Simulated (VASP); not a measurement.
# TiAs (P6_3mc) in VASP: further runs

The runs below take TiAs through single point, with PBEsol.

Everything below comes from runs of VASP 6.6.1. Logs are shortened: lines on timing, memory, paths and dates and some standing lists are left out, and cuts for length are marked.

## (1) The cell of the first run

Symmetry: P6_3mc, No. 186, hexagonal system. The conventional cell has a = 3.501 Å, b = 3.501 Å, c = 5.910 Å, α = 90.00°, β = 90.00°, γ = 120.00°. Ti (site symmetry 3m) has 6 As at 2.25 to 2.82 Å and 2 Ti at 2.96 Å within 3.0 Å. As (site symmetry 3m) has 6 Ti at 2.25 to 2.82 Å within 3.0 Å.

## (2) Single point, PBEsol (strained and its atoms moved)

INCAR reads:

```
PREC = Accurate ; ENCUT = 520
EDIFF = 1E-6 ; ISMEAR = 0
SIGMA = 0.1 ; LREAL = F
LASPH = T ; NELM = 100
ALGO = Normal ; ISIF = 2
LWAVE = F ; LCHARG = F
GGA = PS ; NBANDS = 25
```

KPOINTS reads:

```
regular mesh
0
Gamma
  15 15 8
```

POSCAR reads:

```
TiAs
1.0
    3.5005207483      0.0000000000      0.0000000000
   -1.7502603742      3.0315398945      0.0000000000
    0.0000000000      0.0000000000      5.9103016263
Ti As
2 2
Direct
    0.0000000000      0.0000000000      0.4584970420
    0.0000000000      0.0000000000     -0.0415029580
    0.6666666700      0.3333333300      0.7915029580
    0.3333333300      0.6666666700      0.2915029580
```

Potentials or basis: VASP PAW PBE potentials, release 64 (Ti_sv, As).

Launch:

```console
cat potpaw_PBE.64/Ti_sv/POTCAR potpaw_PBE.64/As/POTCAR > POTCAR
mpirun -np 1 vasp_std > vasp.out
```

OUTCAR:

```text
PREC = Accurate
   ENCUT = 520
   EDIFF = 1E-6
   ISMEAR = 0
   LREAL = F
   LASPH = T
   NELM = 100
   ISIF = 2
   GGA = PS

 ion  position               nearest neighbor table
   1  0.000  0.000  0.458-   4 2.25   4 2.25   4 2.25   3 2.82   3 2.82   3 2.82
   2  0.000  0.000  0.958-   3 2.25   3 2.25   3 2.25   4 2.82   4 2.82   4 2.82
   3  0.667  0.333  0.792-   2 2.25   2 2.25   2 2.25   1 2.82   1 2.82   1 2.82
   4  0.333  0.667  0.292-   1 2.25   1 2.25   1 2.25   2 2.82   2 2.82   2 2.82

  LATTYP: Found a hexagonal cell.
 ALAT       =     3.5005207483
 C/A-ratio  =     1.6884063976

  Lattice vectors:

 A1 = (   3.5005207483,   0.0000000000,   0.0000000000)
 A2 = (  -1.7502603742,   3.0315398945,   0.0000000000)
 A3 = (   0.0000000000,   0.0000000000,   5.9103016263)

Analysis of symmetry for initial positions (statically):
=====================================================================
 Subroutine PRICEL returns:
 Original cell was already a primitive cell.

 Routine SETGRP: Setting up the symmetry group for a
 hexagonal supercell.

 Subroutine GETGRP returns: Found 12 space group operations
 (whereof  6 operations were pure point group operations)
 out of a pool of 24 trial point group operations.

The static configuration has the point symmetry C_3v.
 The point group associated with its full space group is C_6v.

Analysis of symmetry for dynamics (positions and initial velocities):
=====================================================================
 Subroutine PRICEL returns:
 Original cell was already a primitive cell.

 Routine SETGRP: Setting up the symmetry group for a
 hexagonal supercell.

 Subroutine GETGRP returns: Found 12 space group operations
 (whereof  6 operations were pure point group operations)
 out of a pool of 24 trial point group operations.

The dynamic configuration has the point symmetry C_3v.
 The point group associated with its full space group is C_6v.

 Subroutine INISYM returns: Found 12 space group operations
 (whereof  6 operations are pure point group operations),
 and found     1 'primitive' translations

----------------------------------------------------------------------------------------

                                     Primitive cell

  volume of cell :      62.7199

  direct lattice vectors                    reciprocal lattice vectors
     3.500520748  0.000000000  0.000000000     0.285671782  0.164932680  0.000000000
    -1.750260374  3.031539894  0.000000000     0.000000000  0.329865360  0.000000000
     0.000000000  0.000000000  5.910301626     0.000000000  0.000000000  0.169196103

  length of vectors
     3.500520748  3.500520748  5.910301626     0.329865360  0.329865360  0.169196103

  position of ions in fractional coordinates (direct lattice)
     0.000000000  0.000000000  0.458497042
     0.000000000  0.000000000  0.958497042
     0.666666670  0.333333330  0.791502958
     0.333333330  0.666666670  0.291502958

  ion indices of the primitive-cell ions
   primitive index   ion index
                 1           1
                 2           2
                 3           3
                 4           4

----------------------------------------------------------------------------------------

 KPOINTS: regular mesh

Automatic generation of k-mesh.
 Grid dimensions read from file:
 generate k-points for:   15   15    8

 Generating k-lattice:

  Cartesian coordinates                     Fractional coordinates (reciprocal lattice)
     0.019044785  0.010995512  0.000000000     0.066666667  0.000000000  0.000000000
     0.000000000  0.021991024  0.000000000     0.000000000  0.066666667  0.000000000
     0.000000000  0.000000000  0.021149513     0.000000000  0.000000000  0.125000000

  Length of vectors
     0.021991024  0.021991024  0.021149513

  Shift w.r.t. Gamma in fractional coordinates (k-lattice)
     0.000000000  0.000000000  0.000000000

 Subroutine IBZKPT returns following result:
 ===========================================

 Found    135 irreducible k-points:

 Following reciprocal coordinates:
            Coordinates               Weight
  0.000000  0.000000  0.000000      1.000000
  0.066667  0.000000  0.000000      6.000000
  0.133333 -0.000000  0.000000      6.000000
  0.200000  0.000000  0.000000      6.000000
  0.266667 -0.000000  0.000000      6.000000
  0.333333  0.000000  0.000000      6.000000
[... 16 lines left out ...]
  0.333333  0.200000  0.000000     12.000000
  0.400000  0.200000  0.000000      6.000000
 [... further k-points ...]
   k-points           NKPTS =    135   k-points in BZ     NKDIM =    135   number of bands    NBANDS=     25
   number of dos      NEDOS =    301   number of ions     NIONS =      4
   total plane-waves  NPLWV =  37632
   dimension x,y,z NGX =    28 NGY =   28 NGZ =   48
   dimension x,y,z NGXF=    56 NGYF=   56 NGZF=   96
   ions per type =               2   2
   NGX,Y,Z   is equivalent  to a cutoff of  13.30, 13.30, 13.50 a.u.
   NGXF,Y,Z  is equivalent  to a cutoff of  26.60, 26.60, 27.00 a.u.
 SYSTEM =  unknown system
   PREC   = accura    normal or accurate (medium, high low for compatibility)
   ISTART =      0    job   : 0-new  1-cont  2-samecut
   ICHARG =      2    charge: 1-file 2-atom 10-const
   ISPIN  =      1    spin polarized calculation?
   LNONCOLLINEAR =      F non collinear calculations
   LSORBIT =      F    spin-orbit coupling
   LASPH  =      T    aspherical Exc in radial PAW
   ENCUT  =  520.0 eV  38.22 Ry    6.18 a.u.   6.51  6.51 10.99*2*pi/ulx,y,z
   NELM   =    100;   NELMIN=  2; NELMDL= -5     # of ELM steps
   EDIFF  = 0.1E-05   stopping-criterion for ELM
   LREAL  =      F    real-space projection
   EDIFFG = 0.1E-04   stopping-criterion for IOM
   NSW    =      0    number of steps for IOM
   IBRION =     -1    ionic relax: 0-MD 1-quasi-New 2-CG
   NFREE  =      0    steps in history (QN), initial steepest desc. (CG)
   ISIF   =      2    stress and relaxation
   ISYM   =      2    0-nonsym 1-usesym 2-fastsym
   POTIM  = 0.5000    time-step for ionic-motion
   TEBEG  =    0.0;   TEEND  =   0.0 temperature during run
   PSTRESS=    0.0 pullay stress
   NELECT =      34.0000    total number of electrons
   NUPDOWN=      -1.0000    fix difference up-down
   EMIN   =  10.00;   EMAX   =-10.00  energy-range for DOS
   EFERMI =   0.00;   METHOD = LEGACY
   ISMEAR =     0;   SIGMA  =   0.10  broadening in eV -4-tet -1-fermi 0-gaus
   EFERMI_NEDOS =   21; number of points for ismear=-14 and -15
   IALGO  =     38    algorithm
   IMIX   =      4    mixing-type and parameters
     AMIX     =   0.40;   BMIX     =  1.00
     AMIX_MAG =   1.60;   BMIX_MAG =  1.00
  volume/ion in A,a.u.               =      15.68       105.81
  Fermi-wavevector in a.u.,A,eV,Ry     =   1.334850  2.522502 24.243210  1.781826
  Thomas-Fermi vector in A             =   2.463600
   LORBIT       =      0    0 simple, 1 ext, 2 COOP (PROOUT), +10 PAW based schemes
   GGA     = PS    functional components
   LHFCALC =     F    Hartree Fock is set to
   AEXX    =    0.0000 exact exchange contribution
   IVDW    =     0    specifies the selected vdW correction
   LEPSILON=     F    determine dielectric tensor
   LRPA    =     F    only Hartree local field effects (RPA)
 non-spin polarized calculation
 Gauss-broadening in eV      SIGMA  =   0.10
  energy-cutoff  :      520.00
  volume of cell :       62.72
 maximum number of plane-waves:      1732
 NGX is ok and might be reduce to    28
   NGX = 13   NGY = 13   NGZ = 21

 number of electron      34.0000002 magnetization

 Free energy of the ion-electron system (eV)
  ---------------------------------------------------
  ext. energy  EPLUGINS =         0.00000000
  ---------------------------------------------------
  free energy    TOTEN  =       -27.87192309 eV

  energy without entropy =      -27.85593503  energy(sigma->0) =      -27.86392906

 E-fermi :   8.6243     XC(G=0): -11.7277

 val. band max:        8.6233504367   @ k =   0.4000   0.2000   0.5000
 cond. band min:       8.6284881953   @ k =   0.1333   0.0667   0.0000
 fundamental gap:      0.0051377586
 Fermi energy:         8.6243271110

 k-point     1 :       0.0000    0.0000    0.0000
  band No.  band energies     occupation
      1     -47.9494      2.00000
      2     -47.9117      2.00000
      3     -24.4586      2.00000
      4     -24.4185      2.00000
      5     -24.4185      2.00000
      6     -24.3800      2.00000
[... 17 lines left out ...]
     24      12.4807      0.00000
     25      13.7702      0.00000

 k-point     2 :       0.0667    0.0000    0.0000
  band No.  band energies     occupation
      1     -47.9488      2.00000
      2     -47.9111      2.00000
      3     -24.4574      2.00000
      4     -24.4253      2.00000
      5     -24.4200      2.00000
      6     -24.3856      2.00000
[... 17 lines left out ...]
     24      12.6764      0.00000
     25      13.8213      0.00000

 k-point     3 :       0.1333   -0.0000    0.0000
  band No.  band energies     occupation
      1     -47.9472      2.00000
      2     -47.9096      2.00000
      3     -24.4544      2.00000
      4     -24.4443      2.00000
      5     -24.4242      2.00000
      6     -24.4009      2.00000
[... 17 lines left out ...]
     24      13.1467      0.00000
     25      13.7025      0.00000

 k-point     4 :       0.2000    0.0000    0.0000
  band No.  band energies     occupation
      1     -47.9447      2.00000
      2     -47.9073      2.00000
      3     -24.4725      2.00000
      4     -24.4512      2.00000
      5     -24.4305      2.00000
      6     -24.4218      2.00000
[... 17 lines left out ...]
     24      12.9589      0.00000
     25      13.7309      0.00000

 k-point     5 :       0.2667   -0.0000    0.0000
  band No.  band energies     occupation
      1     -47.9419      2.00000
      2     -47.9047      2.00000
      3     -24.5042      2.00000
      4     -24.4599      2.00000
      5     -24.4377      2.00000
      6     -24.4336      2.00000
[... 17 lines left out ...]
     24      12.3809      0.00000
     25      13.8987      0.00000

 k-point     6 :       0.3333    0.0000    0.0000
  band No.  band energies     occupation
      1     -47.9392      2.00000
      2     -47.9021      2.00000
      3     -24.5344      2.00000
      4     -24.4819      2.00000
      5     -24.4445      2.00000
      6     -24.4311      2.00000
[... 17 lines left out ...]
     24      12.0503      0.00000
     25      13.7323      0.00000
[... 393 lines left out ...]
 k-point    21 :       0.2000    0.2000    0.0000
  band No.  band energies     occupation
      1     -47.9385      2.00000
      2     -47.9015      2.00000
      3     -24.5281      2.00000
      4     -24.4808      2.00000
      5     -24.4559      2.00000
      6     -24.4293      2.00000
[... 17 lines left out ...]
     24      12.1607      0.00000
     25      13.6190      0.00000

 k-point    22 :       0.2667    0.2000    0.0000
  band No.  band energies     occupation
      1     -47.9365      2.00000
      2     -47.8997      2.00000
      3     -24.5426      2.00000
      4     -24.4944      2.00000
      5     -24.4662      2.00000
      6     -24.4264      2.00000
[... 17 lines left out ...]
     24      12.0869      0.00000
     25      13.3434      0.00000

 k-point    23 :       0.3333    0.2000    0.0000
  band No.  band energies     occupation
      1     -47.9352      2.00000
      2     -47.8984      2.00000
      3     -24.5519      2.00000
      4     -24.5037      2.00000
      5     -24.4735      2.00000
      6     -24.4337      2.00000
[... 17 lines left out ...]
     24      12.3006      0.00000
     25      13.0058      0.00000

 k-point    24 :       0.4000    0.2000    0.0000
  band No.  band energies     occupation
      1     -47.9347      2.00000
      2     -47.8980      2.00000
      3     -24.5550      2.00000
      4     -24.5070      2.00000
      5     -24.4760      2.00000
      6     -24.4366      2.00000
[... 17 lines left out ...]
     24      12.5855      0.00000
     25      12.8016      0.00000

 [... further k-points ...]
[... 5 lines left out ...]
  --------------------------------------------------------------------------------------
  -------------------------------------------------------------------------------------
  Total       15.0030740     15.0030740      7.8999357     -0.0000000     -0.0000000      0.0000000
  in kB      383.2527198    383.2527198    201.8034323     -0.0000000     -0.0000000      0.0000000
  external PRESSURE =     322.7696240 kB  Pullay stress =       0.0000000 kB

 VOLUME and BASIS-vectors are now :
 -----------------------------------------------------------------------------
  energy-cutoff  :      520.00
  volume of cell :       62.72
      direct lattice vectors                 reciprocal lattice vectors
     3.500520748  0.000000000  0.000000000     0.285671782  0.164932680  0.000000000
    -1.750260374  3.031539894  0.000000000     0.000000000  0.329865360  0.000000000
     0.000000000  0.000000000  5.910301626     0.000000000  0.000000000  0.169196103

 POSITION                                       TOTAL-FORCE (eV/Angst)
 -----------------------------------------------------------------------------------
      0.00000      0.00000      2.70986         0.000000      0.000000      5.185090
      0.00000      0.00000      5.66501        -0.000000      0.000000      5.185090
      1.75026      1.01051      4.67802         0.000000      0.000000     -5.185090
     -0.00000      2.02103      1.72287         0.000000     -0.000000     -5.185090
 -----------------------------------------------------------------------------------
    total drift:                               -0.000000     -0.000000      0.000797

  FREE ENERGIE OF THE ION-ELECTRON SYSTEM (eV)
  ---------------------------------------------------
  free  energy   TOTEN  =       -27.8719230863 eV

  energy  without entropy=      -27.8559350336  energy(sigma->0) =      -27.86392906
```

It took 96 s on 1 thread of Intel Xeon 6975P-C (Granite Rapids), shared host; peak memory 0.32 GiB.

Results:

| Item | Value |
| --- | --- |
| Free energy | -27.8719 eV |
| Pressure | 32.3 GPa |
| Largest force | 5.185 eV/Å |
| Band gap on the k mesh | zero (bands 17 and 18 overlap by 0.94 eV) |

Forces in eV/Å, atoms in the order of the input:
```
Ti   0.000  0.000  5.185
Ti   0.000  0.000  5.185
As   0.000  0.000 -5.185
As   0.000  0.000 -5.185
```

Stress tensor (GPa, compression positive):
```
38.33  0.00  0.00
 0.00 38.33  0.00
 0.00  0.00 20.18
```

Caveat: the cell differs from its parent crystal (strained and its atoms moved); the PAW data sets were made with another functional, which shifts forces and pressure a little.

(Part 1 of 2 ends here.)
